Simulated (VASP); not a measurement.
# ScHg (Pm-3m) in VASP: a series of runs, part 2 of 2

VASP 6.6.1. Earlier steps stand in the parts before.

### 3 Relaxation of cell and atoms, BLYP+D3(BJ)

INCAR

```
AGGAC = 1.0 ; AGGAX = 1.0
ALDAC = 0.0 ; ALDAX = 1.0
ALGO = Normal ; EDIFF = 1E-6
EDIFFG = -0.01 ; ENCUT = 600
GGA = B5 ; IBRION = 2
ISIF = 3 ; ISMEAR = -1
IVDW = 12 ; LASPH = T
LCHARG = F ; LREAL = F
LWAVE = F ; NELM = 100
NSW = 60 ; PREC = Accurate
SIGMA = 0.1 ; VDW_A1 = 0.4298
VDW_A2 = 4.2359 ; VDW_S6 = 1.0
VDW_S8 = 2.6996
```

KPOINTS

```
Automatic mesh
0
Gamma
  4 4 4
  0.5 0.5 0.5
```

POSCAR

```
ScHg
1.0
    3.4800000000      0.0000000000      0.0000000000
    0.0000000000      3.4800000000      0.0000000000
    0.0000000000      0.0000000000      3.4800000000
Sc Hg
1 1
Direct
    0.5000000000      0.5000000000      0.5000000000
    0.0000000000      0.0000000000      0.0000000000
```

Potentials or basis: VASP PAW PBE potentials, release 64 (Sc_sv, Hg).

Run with:

```console
$ cat potpaw_PBE.64/Sc_sv/POTCAR potpaw_PBE.64/Hg/POTCAR > POTCAR
$ mpirun -np 1 vasp_std > vasp.out
```

OUTCAR:

```text
EDIFF = 1E-6
   EDIFFG = -0.01
   ENCUT = 600
   GGA = B5
   IBRION = 2
   ISIF = 3
   ISMEAR = -1
   IVDW = 12
   LASPH = T
   LREAL = F
   NELM = 100
   NSW = 60
   PREC = Accurate
 IVDW          = 12

 ion  position               nearest neighbor table
   1  0.500  0.500  0.500-   2 3.01   2 3.01   2 3.01   2 3.01   2 3.01   2 3.01   2 3.01   2 3.01

   2  0.000  0.000  0.000-   1 3.01   1 3.01   1 3.01   1 3.01   1 3.01   1 3.01   1 3.01   1 3.01

  LATTYP: Found a simple cubic cell.
 ALAT       =     3.4800000000

  Lattice vectors:

 A1 = (   3.4800000000,   0.0000000000,   0.0000000000)
 A2 = (   0.0000000000,   3.4800000000,   0.0000000000)
 A3 = (   0.0000000000,   0.0000000000,   3.4800000000)

Analysis of symmetry for initial positions (statically):
=====================================================================
 Subroutine PRICEL returns:
 Original cell was already a primitive cell.

 Routine SETGRP: Setting up the symmetry group for a
 simple cubic supercell.

 Subroutine GETGRP returns: Found 48 space group operations
 (whereof 48 operations were pure point group operations)
 out of a pool of 48 trial point group operations.

The static configuration has the point symmetry O_h .

Analysis of symmetry for dynamics (positions and initial velocities):
=====================================================================
 Subroutine PRICEL returns:
 Original cell was already a primitive cell.

 Routine SETGRP: Setting up the symmetry group for a
 simple cubic supercell.

 Subroutine GETGRP returns: Found 48 space group operations
 (whereof 48 operations were pure point group operations)
 out of a pool of 48 trial point group operations.

The dynamic configuration has the point symmetry O_h .

 Subroutine INISYM returns: Found 48 space group operations
 (whereof 48 operations are pure point group operations),
 and found     1 'primitive' translations

----------------------------------------------------------------------------------------

                                     Primitive cell

  volume of cell :      42.1442

  direct lattice vectors                    reciprocal lattice vectors
[... 84 lines left out ...]
   IMIX   =      4    mixing-type and parameters
     AMIX     =   0.40;   BMIX     =  1.00
     AMIX_MAG =   1.60;   BMIX_MAG =  1.00
  volume/ion in A,a.u.               =      21.07       142.20
  Fermi-wavevector in a.u.,A,eV,Ry     =   1.337842  2.528155 24.352000  1.789822
  Thomas-Fermi vector in A             =   2.466359
   LORBIT       =      0    0 simple, 1 ext, 2 COOP (PROOUT), +10 PAW based schemes
   GGA     = B5    functional components
   LHFCALC =     F    Hartree Fock is set to
   AEXX    =    0.0000 exact exchange contribution
   IVDW    =    12    specifies the selected vdW correction
   LEPSILON=     F    determine dielectric tensor
   LRPA    =     F    only Hartree local field effects (RPA)
 conjugate gradient relaxation of ions
 non-spin polarized calculation
  energy-cutoff  :      600.00
  volume of cell :       42.14
 maximum number of plane-waves:      1415
 NGX is ok and might be reduce to    28
   NGX = 13   NGY = 13   NGZ = 13

--------------------------------------- Ionic step        1  -------------------------------------------

 number of electron      22.9999997 magnetization

 Free energy of the ion-electron system (eV)
  ---------------------------------------------------
  ext. energy  EPLUGINS =         0.00000000
  ---------------------------------------------------
  free energy    TOTEN  =        -5.84046649 eV

  energy without entropy =       -5.77628848  energy(sigma->0) =       -5.80837749

 E-fermi :   5.1490     XC(G=0): -10.4642

 val. band max:        4.4002617719   @ k =   0.3750   0.3750   0.1250
 cond. band min:       5.2797395316   @ k =   0.1250   0.1250   0.1250
 fundamental gap:      0.8794777596
 Fermi energy:         5.1490166776

 k-point     1 :       0.1250    0.1250    0.1250
  band No.  band energies     occupation
      1     -44.9657      2.00000
      2     -23.6987      2.00000
      3     -23.6947      2.00000
      4     -23.6947      2.00000
      5      -2.8309      2.00000
      6      -2.8154      2.00000
      7      -2.8154      2.00000
      8      -2.2538      2.00000
      9      -2.2538      2.00000
     10      -2.1642      2.00000
     11       5.2797      0.42590
     12       5.2797      0.42590
     13       6.2248      0.00004
     14       6.8905      0.00000
[... 132 lines left out ...]
--------------------------------------- Ionic step        3  -------------------------------------------

 number of electron      22.9999994 magnetization

 Free energy of the ion-electron system (eV)
  ---------------------------------------------------
  ext. energy  EPLUGINS =         0.00000000
  ---------------------------------------------------
  free energy    TOTEN  =        -5.80556962 eV

  energy without entropy =       -5.74146907  energy(sigma->0) =       -5.77351935

 E-fermi :   5.2846     XC(G=0): -10.5450

 val. band max:        4.5234741918   @ k =   0.3750   0.3750   0.1250
 cond. band min:       5.4197158877   @ k =   0.1250   0.1250   0.1250
 fundamental gap:      0.8962416959
 Fermi energy:         5.2845633001

 k-point     1 :       0.1250    0.1250    0.1250
  band No.  band energies     occupation
      1     -44.7927      2.00000
      2     -23.5278      2.00000
      3     -23.5234      2.00000
      4     -23.5234      2.00000
      5      -2.7806      2.00000
      6      -2.7490      2.00000
      7      -2.7490      2.00000
      8      -2.1631      2.00000
      9      -2.1631      2.00000
     10      -2.0711      2.00000
     11       5.4197      0.41124
     12       5.4197      0.41124
     13       6.3803      0.00003
     14       7.0620      0.00000
[... 86 lines left out ...]
  FREE ENERGIE OF THE ION-ELECTRON SYSTEM (eV)
  ---------------------------------------------------
  free  energy   TOTEN  =        -8.0617652810 eV

  energy  without entropy=       -7.9976647255  energy(sigma->0) =       -8.02971500

 reached required accuracy - stopping structural energy minimisation
```

Run time: 46 s. Hardware: 1 thread of AMD EPYC 7R13, shared host; peak memory 0.17 GiB.

What came out:

| Property | Result |
| --- | --- |
| Free energy | -8.0618 eV |
| Relaxed volume | 20.72 Å³/atom |
| Relaxed cell | a = 3.461 Å, b = 3.461 Å, c = 3.461 Å, α = 90.00°, β = 90.00°, γ = 90.00° |
| Space group after relaxing (to 0.05 Å) | Pm-3m (No. 221) |
| Energy gained by relaxing | 1.6 meV/atom |
| Ionic steps | 3 |
| Pressure after relaxing | 0.0 GPa |
| Band gap on the k mesh | none (metal or under the smearing width) |
| Dispersion energy per atom | -1.128 eV |

Step by step:
```tsv
step	energy change (eV)	largest force (eV/Å)	pressure (GPa)	volume (Å³)
1	0.0000	0.0000	-1.50	42.14
2	-0.0016	0.0000	1.08	40.95
3	-0.0033	0.0000	-0.01	41.45
```

Final structure:
```
CELL_PARAMETERS angstrom
3.46066 0.00000 0.00000
0.00000 3.46066 0.00000
0.00000 0.00000 3.46066
ATOMIC_POSITIONS crystal
Sc 0.50000 0.50000 0.50000
Hg 0.00000 0.00000 0.00000
```

Caveat: the k mesh is coarse (spacing up to 0.45 Å⁻¹), so the values aren't converged; the PAW data sets were made with another functional, which shifts forces and pressure a little; pairwise dispersion overbinds metals, which lowers pressure and volume.

### 4 Relaxation of cell and atoms, LDA

INCAR

```
  PREC = Accurate
  ENCUT = 600
  EDIFF = 1E-7
  ISMEAR = -1
  SIGMA = 0.1
  LREAL = False
  LASPH = True
  NELM = 80
  ALGO = Normal
  ISIF = 3
  LWAVE = False
  LCHARG = False
  IBRION = 2
  NSW = 60
  EDIFFG = -0.01
```

KPOINTS is that of step 3.

POSCAR is that of step 3.

Potentials or basis: VASP PAW LDA potentials, release 64 (Sc_sv, Hg).

Run with:

```console
$ cat potpaw_LDA.64/Sc_sv/POTCAR potpaw_LDA.64/Hg/POTCAR > POTCAR
$ mpirun -np 1 vasp_std > vasp.out
```

Run time: 14 s. Hardware: 1 thread of AMD EPYC 7R13, shared host; peak memory 0.15 GiB.

Results (log left out):

- Free energy: -8.9969 eV
- Relaxed volume: 20.18 Å³/atom
- Relaxed cell: a = 3.430 Å, b = 3.430 Å, c = 3.430 Å, α = 90.00°, β = 90.00°, γ = 90.00°
- Space group after relaxing (to 0.05 Å): Pm-3m (No. 221)
- Energy gained by relaxing: 11.3 meV/atom
- Ionic steps: 3
- Pressure after relaxing: 0.0 GPa
- Band gap on the k mesh: none (metal or under the smearing width)

The path:
```csv
step,energy change (eV),largest force (eV/Å),pressure (GPa),volume (Å³)
1,0.0000,0.0000,-3.90,42.14
2,-0.0098,0.0000,3.38,39.10
3,-0.0226,0.0000,-0.02,40.36
```

Final structure:
```
Sc Hg
1.0
     3.43015    0.00000    0.00000
     0.00000    3.43015    0.00000
     0.00000    0.00000    3.43015
Sc Hg
1 1
Cartesian
  1.7151 1.7151 1.7151
  0.0000 0.0000 0.0000
```

Levels at points of the mesh, in eV from the Fermi level:
```
           k point  band 9  band 10  band 11  band 12  band 13  band 14
(0.12, 0.12, 0.12)   -7.41    -7.32     0.14     0.14     1.19     1.94
```

Caveat: the k mesh is coarse (spacing up to 0.45 Å⁻¹), so the values aren't converged.

### 5 The runs side by side

| level | potentials or basis | gap on the mesh (eV) | pressure (GPa) | relaxed volume (Å³/atom) |
| --- | --- | --- | --- | --- |
| PBEsol | VASP PAW PBE potentials, release 64 (Sc_sv, Hg) | none | 0.0 | 20.83 |
| BLYP+D3(BJ) | VASP PAW PBE potentials, release 64 (Sc_sv, Hg) | none | 0.0 | 20.72 |
| LDA | VASP PAW LDA potentials, release 64 (Sc_sv, Hg) | none | 0.0 | 20.18 |

Alike in all rows: task relaxation of cell and atoms; no spin polarisation; cell relaxed; k mesh 4 × 4 × 4, shifted; cutoff (eV) 600; smearing fermi-dirac 0.1 eV; the mesh is coarse, so values aren't converged.

Caveats: all runs use coarse meshes; the PAW data sets were made with another functional, which shifts forces and pressure a little (some runs); pairwise dispersion overbinds metals, which lowers pressure and volume (some runs).

Total energies depend on the potentials used, so only differences within one code and one set of settings carry meaning.
